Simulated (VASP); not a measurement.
# LiBH4 (F-43m) in VASP: a series of runs, part 2 of 2

VASP 6.6.1. The steps go on from the part before.

## (4) Single point, PBEsol

This run uses another cell than the first one, of 7.55 Å³/atom.

Contents of INCAR:

```
PREC = Accurate ; ENCUT = 750
EDIFF = 1E-6 ; ISMEAR = 0
SIGMA = 0.01 ; LREAL = False
LASPH = True ; NELM = 120
ALGO = Normal ; ISIF = 2
LWAVE = False ; LCHARG = True
GGA = PS ; LELF = True
LVHAR = True ; NBANDS = 14
GGA_COMPAT = False
```

Contents of KPOINTS:

```
Automatic mesh
0
Gamma
  5 5 5
```

Contents of POSCAR:

```
LiBH4
1.0
    0.0000000000      2.8297093783      2.8297093783
    2.8297093783      0.0000000000      2.8297093783
    2.8297093783      2.8297093783      0.0000000000
Li B H
1 1 4
Direct
    0.0000000000      0.0000000000      0.0000000000
    0.5000000000      0.5000000000      0.5000000000
    0.3767870000      0.3767870000      0.3767870000
    0.8696400000      0.3767870000      0.3767870000
    0.3767870000      0.3767870000      0.8696400000
    0.3767870000      0.8696400000      0.3767870000
```

Potentials or basis: VASP PAW PBE potentials, release 64 (Li_sv, B, H).

The run is started by

```
$ cat potpaw_PBE.64/Li_sv/POTCAR potpaw_PBE.64/B/POTCAR potpaw_PBE.64/H/POTCAR > POTCAR
$ mpirun -np 1 vasp_std > vasp.out
```

OUTCAR:

```text
PREC = Accurate
   ENCUT = 750
   EDIFF = 1E-6
   ISMEAR = 0
   LREAL = False
   LASPH = True
   NELM = 120
   ISIF = 2
   GGA = PS

 ion  position               nearest neighbor table
   1  0.000  0.000  0.000-
   2  0.500  0.500  0.500-   3 1.21   4 1.21   5 1.21   6 1.21
   3  0.377  0.377  0.377-   2 1.21
   4  0.870  0.377  0.377-   2 1.21
   5  0.377  0.377  0.870-   2 1.21
   6  0.377  0.870  0.377-   2 1.21

  LATTYP: Found a face centered cubic cell.
[... 359 lines left out ...]
  -------------------------------------------------------------------------------------
  Total        0.3769912      0.3769912      0.3769912     -0.0000000      0.0000000     -0.0000000
  in kB       13.3286535     13.3286535     13.3286535     -0.0000000      0.0000000     -0.0000000
  external PRESSURE =      13.3286535 kB  Pullay stress =       0.0000000 kB

 VOLUME and BASIS-vectors are now :
 -----------------------------------------------------------------------------
  energy-cutoff  :      750.00
  volume of cell :       45.32
      direct lattice vectors                 reciprocal lattice vectors
     0.000000000  2.829709378  2.829709378    -0.176696591  0.176696591  0.176696591
     2.829709378  0.000000000  2.829709378     0.176696591 -0.176696591  0.176696591
     2.829709378  2.829709378  0.000000000     0.176696591  0.176696591 -0.176696591

 POSITION                                       TOTAL-FORCE (eV/Angst)
 -----------------------------------------------------------------------------------
      0.00000      0.00000      0.00000        -0.000000     -0.000000     -0.000000
      2.82971      2.82971      2.82971        -0.000000     -0.000000      0.000000
      2.13240      2.13240      2.13240        -0.198647     -0.198647     -0.198647
      2.13240      3.52703      3.52703        -0.198647      0.198647      0.198647
      3.52703      3.52703      2.13240         0.198647      0.198647     -0.198647
      3.52703      2.13240      3.52703         0.198647     -0.198647      0.198647
 -----------------------------------------------------------------------------------
    total drift:                               -0.000296     -0.000296     -0.000296

  FREE ENERGIE OF THE ION-ELECTRON SYSTEM (eV)
  ---------------------------------------------------
  free  energy   TOTEN  =       -23.7571725781 eV

  energy  without entropy=      -23.7571725781  energy(sigma->0) =      -23.75717258
```

OSZICAR:

```text
N       E                     dE             d eps       ncg     rms          rms(c)
DAV:   1     0.126470161331E+02    0.12647E+02   -0.46839E+03   280   0.828E+02
DAV:   2    -0.242848560359E+02   -0.36932E+02   -0.35175E+02   358   0.136E+02
DAV:   3    -0.262332336391E+02   -0.19484E+01   -0.19429E+01   404   0.276E+01
DAV:   4    -0.262714956076E+02   -0.38262E-01   -0.38257E-01   342   0.331E+00
DAV:   5    -0.262719352352E+02   -0.43963E-03   -0.43963E-03   422   0.349E-01    0.756E+00
DAV:   6    -0.242072988956E+02    0.20646E+01   -0.25628E+00   334   0.667E+00    0.382E+00
DAV:   7    -0.237754275821E+02    0.43187E+00   -0.10491E+00   358   0.438E+00    0.121E+00
DAV:   8    -0.237547236992E+02    0.20704E-01   -0.76199E-02   412   0.166E+00    0.196E-01
DAV:   9    -0.237571077459E+02   -0.23840E-02   -0.84836E-03   440   0.525E-01    0.129E-01
DAV:  10    -0.237571380045E+02   -0.30259E-04   -0.12391E-03   346   0.158E-01    0.271E-02
DAV:  11    -0.237571725795E+02   -0.34575E-04   -0.86757E-05   358   0.598E-02    0.133E-02
DAV:  12    -0.237571720490E+02    0.53059E-06   -0.10377E-05   374   0.179E-02    0.374E-03
DAV:  13    -0.237571725781E+02   -0.52915E-06   -0.18343E-06   358   0.717E-03
   1 F= -.23757173E+02 E0= -.23757173E+02  d E =-.526334-124
```

stdout:

```text
POSCAR found type information on POSCAR LiB H
 POSCAR found :  3 types and       6 ions
 scaLAPACK will be used
 -----------------------------------------------------------------------------
|                                                                             |
|                                                                             |
|     You enforced a specific xc type in the INCAR file but a different       |
|     I HOPE YOU KNOW WHAT YOU ARE DOING!                                     |
|                                                                             |
 -----------------------------------------------------------------------------

 LDA part: xc-table for (Slater+PW92), standard interpolation
 POSCAR, INCAR and KPOINTS ok, starting setup
 FFT: planning ... GRIDC
 FFT: planning ... GRID_SOFT
 FFT: planning ... GRID
 WAVECAR not read
 entering main loop
```

It took 24 s on 1 thread of AMD EPYC 7R43 (Zen 3), shared host; peak memory 0.16 GiB.

Results:

```
Free energy            : -23.7572 eV
Pressure               : 1.3 GPa
Largest force          : 0.344 eV/Å
Band gap on the k mesh : 6.19 eV (least direct gap 6.47 eV)
```

Forces in eV/Å, atoms in the order of the input:
```
Li   0.000  0.000  0.000
B    0.000  0.000  0.000
H   -0.199 -0.199 -0.199
H   -0.199  0.199  0.199
H    0.199  0.199 -0.199
H    0.199 -0.199  0.199
```

Caveat: the PAW data sets were made with another functional, which shifts forces and pressure a little; an odd mesh through Γ misses points on the zone boundary, where band edges can lie.

## (5) Single point, PBEsol

This run uses another cell than the first one, of 7.76 Å³/atom.

Contents of INCAR:

```
SYSTEM = LiBH4
ALGO = Normal ; EDIFF = 1E-6
ENCUT = 750 ; GGA = PS
GGA_COMPAT = .FALSE. ; ISIF = 2
ISMEAR = 0 ; LASPH = .TRUE.
LCHARG = .FALSE. ; LREAL = .FALSE.
LWAVE = .FALSE. ; NBANDS = 14
NELM = 120 ; PREC = Accurate
SIGMA = 0.01
```

Contents of KPOINTS:

```
k-points
0
G
  5 5 5
  0 0 0
```

Edit POSCAR of step 4 so:

```diff
@@ -2,5 +2,5 @@
 1.0
-    0.0000000000      2.8297093783      2.8297093783
-    2.8297093783      0.0000000000      2.8297093783
-    2.8297093783      2.8297093783      0.0000000000
+    0.0000000000      2.8553190000      2.8553190000
+    2.8553190000      0.0000000000      2.8553190000
+    2.8553190000      2.8553190000      0.0000000000
 Li B H
```

The run is started by

```
$ cat potpaw_PBE.64/Li_sv/POTCAR potpaw_PBE.64/B/POTCAR potpaw_PBE.64/H/POTCAR > POTCAR
$ mpirun -np 1 vasp_std > vasp.out
```

It took 22 s on 1 thread of AMD EPYC 7R43 (Zen 3), shared host; peak memory 0.15 GiB.

The run converged. Its results:

```yaml
Free_energy: -23.7614 eV
Pressure: -0.3 GPa
Largest_force: 0.142 eV/Å
Band_gap_on_the_k_mesh: 6.12 eV (least direct gap 6.39 eV)
```

Forces in eV/Å, atoms in the order of the input:
```
Li   0.000  0.000  0.000
B    0.000  0.000  0.000
H   -0.082 -0.082 -0.082
H   -0.082  0.082  0.082
H    0.082  0.082 -0.082
H    0.082 -0.082  0.082
```

Levels at points of the mesh, in eV from the valence-band top:
```tsv
k point	band 1	band 2	band 3	band 4	band 5	band 6	band 7	band 8	band 9	band 10
(0.00, 0.00, 0.00)	-43.63	-7.79	0.00	0.00	0.00	7.22	8.79	8.79	8.79	10.75
```

Caveat: the PAW data sets were made with another functional, which shifts forces and pressure a little; an odd mesh through Γ misses points on the zone boundary, where band edges can lie.

## (6) Overview

```csv
cell,gap on the mesh (eV),pressure (GPa),largest force (eV/Å)
"a = 3.927 Å, angles 60.0°, 6 atoms",6.25,5.1,0.79
"a = 3.965 Å, angles 60.0°, 6 atoms",6.23,3.1,0.56
"a = 4.002 Å, angles 60.0°, 6 atoms",6.19,1.3,0.34
"a = 4.038 Å, angles 60.0°, 6 atoms",6.12,-0.3,0.14
```

Alike in all rows: task single point; level PBEsol; potentials or basis VASP PAW PBE potentials, release 64 (Li_sv, B, H); no spin polarisation; k mesh 5 × 5 × 5; cutoff (eV) 750; smearing gaussian 0.01 eV.

Caveats: the PAW data sets were made with another functional, which shifts forces and pressure a little; an odd mesh through Γ misses points on the zone boundary, where band edges can lie; the cell stands under pressure (at least some runs).

Absolute energies hang on the potentials; compare differences alone.
